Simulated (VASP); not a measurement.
# MnIr (P4/mmm) in VASP: further runs

The runs below take MnIr through single point, with PBEsol.

All numbers are computed with VASP 6.6.1; they aren't measurements. Logs are shortened: lines on timing, memory, paths and dates and some standing lists are left out, and cuts for length are marked.

## 1. The cell of the first run

Symmetry: P4/mmm, No. 123, tetragonal system. The conventional cell has a = 2.726 Å, b = 2.726 Å, c = 3.643 Å, α = 90.00°, β = 90.00°, γ = 90.00°. Mn (site symmetry 4/mmm) has 8 Ir at 2.65 Å and 4 Mn at 2.73 Å within 3.5 Å. Within 3.5 Å of Ir (site symmetry 4/mmm) lie 8 Mn at 2.65 Å and 4 Ir at 2.73 Å.

## 2. Single point, PBEsol, collinear spin, ferromagnetic start

File INCAR:

```
SYSTEM = MnIr
PREC = Accurate ; ENCUT = 520
EDIFF = 1E-6 ; ISMEAR = -1
SIGMA = 0.03 ; LREAL = .False.
LASPH = .True. ; NELM = 150
ALGO = Normal ; ISIF = 2
LWAVE = .False. ; LCHARG = .False.
ISPIN = 2 ; MAGMOM = 1.59 0
LORBIT = 11 ; NUPDOWN = 1.59
LMAXMIX = 4 ; GGA = PS
NBANDS = 22
```

File KPOINTS:

```
Automatic mesh
0
Gamma
  14 14 11
  0 0 0
```

File POSCAR:

```
MnIr
1.0
    2.7258966415      0.0000000000      0.0000000000
    0.0000000000      2.7258966415      0.0000000000
    0.0000000000      0.0000000000      3.6430000000
Mn Ir
1 1
Direct
    0.5000000000      0.5000000000      0.5000000000
    0.0000000000      0.0000000000      0.0000000000
```

Potentials or basis: VASP PAW PBE potentials, release 64 (Mn_pv, Ir).

Launch:

```bash
cat potpaw_PBE.64/Mn_pv/POTCAR potpaw_PBE.64/Ir/POTCAR > POTCAR
mpirun -np 1 vasp_std > vasp.out
```

OUTCAR:

```text
SYSTEM = MnIr
   PREC = Accurate
   ENCUT = 520
   EDIFF = 1E-6
   ISMEAR = -1
   LREAL = .False.
   LASPH = .True.
   NELM = 150
   ISIF = 2
   ISPIN = 2
   LORBIT = 11
   NUPDOWN = 1.59
   GGA = PS

 ion  position               nearest neighbor table
   1  0.500  0.500  0.500-   2 2.65   2 2.65   2 2.65   2 2.65   2 2.65   2 2.65   2 2.65   2 2.65

   2  0.000  0.000  0.000-   1 2.65   1 2.65   1 2.65   1 2.65   1 2.65   1 2.65   1 2.65   1 2.65

  LATTYP: Found a simple tetragonal cell.
 ALAT       =     2.7258966415
 C/A-ratio  =     1.3364409877

  Lattice vectors:

 A1 = (   2.7258966415,   0.0000000000,   0.0000000000)
 A2 = (   0.0000000000,   2.7258966415,   0.0000000000)
 A3 = (   0.0000000000,   0.0000000000,   3.6430000000)

Analysis of symmetry for initial positions (statically):
=====================================================================
 Subroutine PRICEL returns:
 Original cell was already a primitive cell.

 Routine SETGRP: Setting up the symmetry group for a
 simple tetragonal supercell.

 Subroutine GETGRP returns: Found 16 space group operations
 (whereof 16 operations were pure point group operations)
 out of a pool of 16 trial point group operations.

The static configuration has the point symmetry D_4h.

Analysis of symmetry for dynamics (positions and initial velocities):
=====================================================================
 Subroutine PRICEL returns:
 Original cell was already a primitive cell.

 Routine SETGRP: Setting up the symmetry group for a
 simple tetragonal supercell.

 Subroutine GETGRP returns: Found 16 space group operations
 (whereof 16 operations were pure point group operations)
 out of a pool of 16 trial point group operations.

The dynamic configuration has the point symmetry D_4h.

Analysis of structural, dynamic, and magnetic symmetry:
=====================================================================
 Subroutine PRICEL returns:
 Original cell was already a primitive cell.

 Routine SETGRP: Setting up the symmetry group for a
 simple tetragonal supercell.

 Subroutine GETGRP returns: Found 16 space group operations
 (whereof 16 operations were pure point group operations)
 out of a pool of 16 trial point group operations.

The overall configuration has the point symmetry D_4h.

 Subroutine INISYM returns: Found 16 space group operations
 (whereof 16 operations are pure point group operations),
 and found     1 'primitive' translations

----------------------------------------------------------------------------------------

                                     Primitive cell

  volume of cell :      27.0694

  direct lattice vectors                    reciprocal lattice vectors
     2.725896641  0.000000000  0.000000000     0.366851767  0.000000000  0.000000000
     0.000000000  2.725896641  0.000000000     0.000000000  0.366851767  0.000000000
     0.000000000  0.000000000  3.643000000     0.000000000  0.000000000  0.274499039

  length of vectors
     2.725896641  2.725896641  3.643000000     0.366851767  0.366851767  0.274499039

  position of ions in fractional coordinates (direct lattice)
     0.500000000  0.500000000  0.500000000
     0.000000000  0.000000000  0.000000000

  ion indices of the primitive-cell ions
   primitive index   ion index
                 1           1
                 2           2

----------------------------------------------------------------------------------------

 KPOINTS: Automatic mesh

Automatic generation of k-mesh.
 Grid dimensions read from file:
 generate k-points for:   14   14   11

 Generating k-lattice:

  Cartesian coordinates                     Fractional coordinates (reciprocal lattice)
     0.026203698  0.000000000  0.000000000     0.071428571  0.000000000  0.000000000
     0.000000000  0.026203698  0.000000000     0.000000000  0.071428571  0.000000000
     0.000000000  0.000000000  0.024954458     0.000000000  0.000000000  0.090909091

  Length of vectors
     0.026203698  0.026203698  0.024954458

  Shift w.r.t. Gamma in fractional coordinates (k-lattice)
     0.000000000  0.000000000  0.000000000

 Subroutine IBZKPT returns following result:
 ===========================================

 Found    216 irreducible k-points:

 Following reciprocal coordinates:
            Coordinates               Weight
  0.000000  0.000000  0.000000      1.000000
  0.071429  0.000000  0.000000      4.000000
  0.142857  0.000000  0.000000      4.000000
  0.214286  0.000000  0.000000      4.000000
  0.285714  0.000000  0.000000      4.000000
  0.357143  0.000000  0.000000      4.000000
[... 16 lines left out ...]
  0.285714  0.214286  0.000000      8.000000
  0.357143  0.214286  0.000000      8.000000
 [... further k-points ...]
   k-points           NKPTS =    216   k-points in BZ     NKDIM =    216   number of bands    NBANDS=     22
   number of dos      NEDOS =    301   number of ions     NIONS =      2
   total plane-waves  NPLWV =  11200
   dimension x,y,z NGX =    20 NGY =   20 NGZ =   28
   dimension x,y,z NGXF=    40 NGYF=   40 NGZF=   56
   ions per type =               1   1
   NGX,Y,Z   is equivalent  to a cutoff of  12.20, 12.20, 12.78 a.u.
   NGXF,Y,Z  is equivalent  to a cutoff of  24.40, 24.40, 25.56 a.u.
 SYSTEM =  MnIr
   PREC   = accura    normal or accurate (medium, high low for compatibility)
   ISTART =      0    job   : 0-new  1-cont  2-samecut
   ICHARG =      2    charge: 1-file 2-atom 10-const
   ISPIN  =      2    spin polarized calculation?
   LNONCOLLINEAR =      F non collinear calculations
   LSORBIT =      F    spin-orbit coupling
   LASPH  =      T    aspherical Exc in radial PAW
   ENCUT  =  520.0 eV  38.22 Ry    6.18 a.u.   5.07  5.07  6.77*2*pi/ulx,y,z
   NELM   =    150;   NELMIN=  2; NELMDL= -5     # of ELM steps
   EDIFF  = 0.1E-05   stopping-criterion for ELM
   LREAL  =      F    real-space projection
   EDIFFG = 0.1E-04   stopping-criterion for IOM
   NSW    =      0    number of steps for IOM
   IBRION =     -1    ionic relax: 0-MD 1-quasi-New 2-CG
   NFREE  =      0    steps in history (QN), initial steepest desc. (CG)
   ISIF   =      2    stress and relaxation
   ISYM   =      2    0-nonsym 1-usesym 2-fastsym
   POTIM  = 0.5000    time-step for ionic-motion
   TEBEG  =    0.0;   TEEND  =   0.0 temperature during run
   PSTRESS=    0.0 pullay stress
   NELECT =      22.0000    total number of electrons
   NUPDOWN=       1.5900    fix difference up-down
   EMIN   =  10.00;   EMAX   =-10.00  energy-range for DOS
   EFERMI =   0.00;   METHOD = LEGACY
   ISMEAR =    -1;   SIGMA  =   0.03  broadening in eV -4-tet -1-fermi 0-gaus
   EFERMI_NEDOS =   21; number of points for ismear=-14 and -15
   IALGO  =     38    algorithm
   IMIX   =      4    mixing-type and parameters
     AMIX     =   0.40;   BMIX     =  1.00
     AMIX_MAG =   1.60;   BMIX_MAG =  1.00
  volume/ion in A,a.u.               =      13.53        91.34
  Fermi-wavevector in a.u.,A,eV,Ry     =   1.527764  2.887056 31.756873  2.334064
  Thomas-Fermi vector in A             =   2.635616
   LORBIT       =     11    0 simple, 1 ext, 2 COOP (PROOUT), +10 PAW based schemes
   GGA     = PS    functional components
   LHFCALC =     F    Hartree Fock is set to
   AEXX    =    0.0000 exact exchange contribution
   IVDW    =     0    specifies the selected vdW correction
   LEPSILON=     F    determine dielectric tensor
   LRPA    =     F    only Hartree local field effects (RPA)
 spin polarized calculation
  energy-cutoff  :      520.00
  volume of cell :       27.07
 maximum number of plane-waves:       744
   NGX = 11   NGY = 11   NGZ = 13

 number of electron      21.9999997 magnetization       1.5899996

 Free energy of the ion-electron system (eV)
  ---------------------------------------------------
  ext. energy  EPLUGINS =         0.00000000
  ---------------------------------------------------
  free energy    TOTEN  =       -19.66697657 eV

  energy without entropy =      -19.65903379  energy(sigma->0) =      -19.66300518

 E-fermi :   9.0135     XC(G=0): -13.6195

 val. band max:        9.0342291805   @ k =   0.3571   0.1429   0.1818
 cond. band min:       9.0176842675   @ k =   0.5000   0.2857   0.2727
 fundamental gap:     -0.0165449130
 Fermi energy:         9.0357463093

 spin component 1

 k-point     1 :       0.0000    0.0000    0.0000
  band No.  band energies     occupation
      1     -39.8938      1.00000
      2     -39.6805      1.00000
      3     -39.6805      1.00000
      4      -0.4465      1.00000
      5       2.9648      1.00000
      6       3.2232      1.00000
[... 14 lines left out ...]
     21      29.5261      0.00000
     22      30.7103      0.00000
[... 552 lines left out ...]
  band No.  band energies     occupation
      1     -39.8793      1.00000
      2     -39.7997      1.00000
      3     -39.7289      1.00000
      4       2.9663      1.00000
      5       4.2620      1.00000
      6       4.6876      1.00000
[... 14 lines left out ...]
     21      26.5579      0.00000
     22      30.6721      0.00000

 [... further k-points ...]

 spin component 2

 k-point     1 :       0.0000    0.0000    0.0000
  band No.  band energies     occupation
      1     -37.9547      1.00000
      2     -37.9054      1.00000
      3     -37.9054      1.00000
      4      -0.3326      1.00000
      5       3.2950      1.00000
      6       3.2988      1.00000
[... 14 lines left out ...]
     21      29.9173      0.00000
     22      30.8250      0.00000
[... 552 lines left out ...]
  band No.  band energies     occupation
      1     -38.0339      1.00000
      2     -37.9576      1.00000
      3     -37.9386      1.00000
      4       3.1494      1.00000
      5       4.5992      1.00000
      6       4.8739      1.00000
[... 14 lines left out ...]
     21      26.8305      0.00000
     22      30.8058      0.00000

 [... further k-points ...]

------------------------ aborting loop because EDIFF is reached ----------------------------------------

  FORCE on cell =-STRESS in cart. coord.  units (eV):
  Direction    XX          YY          ZZ          XY          YZ          ZX
  --------------------------------------------------------------------------------------
  -------------------------------------------------------------------------------------
  Total       -3.7440263     -3.7440263     -2.5406474      0.0000000      0.0000000     -0.0000000
  in kB     -221.6009090   -221.6009090   -150.3754860      0.0000000      0.0000000     -0.0000000
  external PRESSURE =    -197.8591013 kB  Pullay stress =       0.0000000 kB

 VOLUME and BASIS-vectors are now :
 -----------------------------------------------------------------------------
  energy-cutoff  :      520.00
  volume of cell :       27.07
      direct lattice vectors                 reciprocal lattice vectors
     2.725896641  0.000000000  0.000000000     0.366851767  0.000000000  0.000000000
     0.000000000  2.725896641  0.000000000     0.000000000  0.366851767  0.000000000
     0.000000000  0.000000000  3.643000000     0.000000000  0.000000000  0.274499039

 POSITION                                       TOTAL-FORCE (eV/Angst)
 -----------------------------------------------------------------------------------
      1.36295      1.36295      1.82150         0.000000      0.000000      0.000000
      0.00000      0.00000      0.00000         0.000000      0.000000      0.000000
 -----------------------------------------------------------------------------------
    total drift:                               -0.000000      0.000000      0.000000

  FREE ENERGIE OF THE ION-ELECTRON SYSTEM (eV)
  ---------------------------------------------------
  free  energy   TOTEN  =       -19.6669765662 eV

  energy  without entropy=      -19.6590337913  energy(sigma->0) =      -19.66300518

 total charge

# of ion       s       p       d       tot
------------------------------------------
    1        0.342   6.324   5.031  11.697
    2        0.709   0.692   6.927   8.329
--------------------------------------------------
tot          1.051   7.016  11.959  20.026

 magnetization (x)

# of ion       s       p       d       tot
------------------------------------------
    1        0.006   0.011   1.700   1.716
    2       -0.019  -0.031  -0.121  -0.171
--------------------------------------------------
tot         -0.013  -0.020   1.578   1.545
```

It took 2.8 min on 1 thread of AMD EPYC 7R13, shared host; peak memory 0.27 GiB.

What came out:

- Free energy: -19.6670 eV
- Pressure: -19.8 GPa
- Net moment: 1.59 μB per cell
- Site moments: Mn +1.72; Ir -0.17 μB
- Valence electrons inside the program's atomic spheres: Mn 11.70; Ir 8.33

Stress tensor (GPa, compression positive):
```
-22.16   0.00   0.00
  0.00 -22.16   0.00
  0.00   0.00 -15.04
```

Caveat: the stress differs along the axes, from -22 to -15 GPa; the PAW data sets were made with another functional, which shifts forces and pressure a little; spin-orbit coupling is left out, which moves the levels of the heavy elements; the total moment is fixed, so each spin has its own Fermi level and the state may be an excited one.

(Part 1 of 2 ends here.)
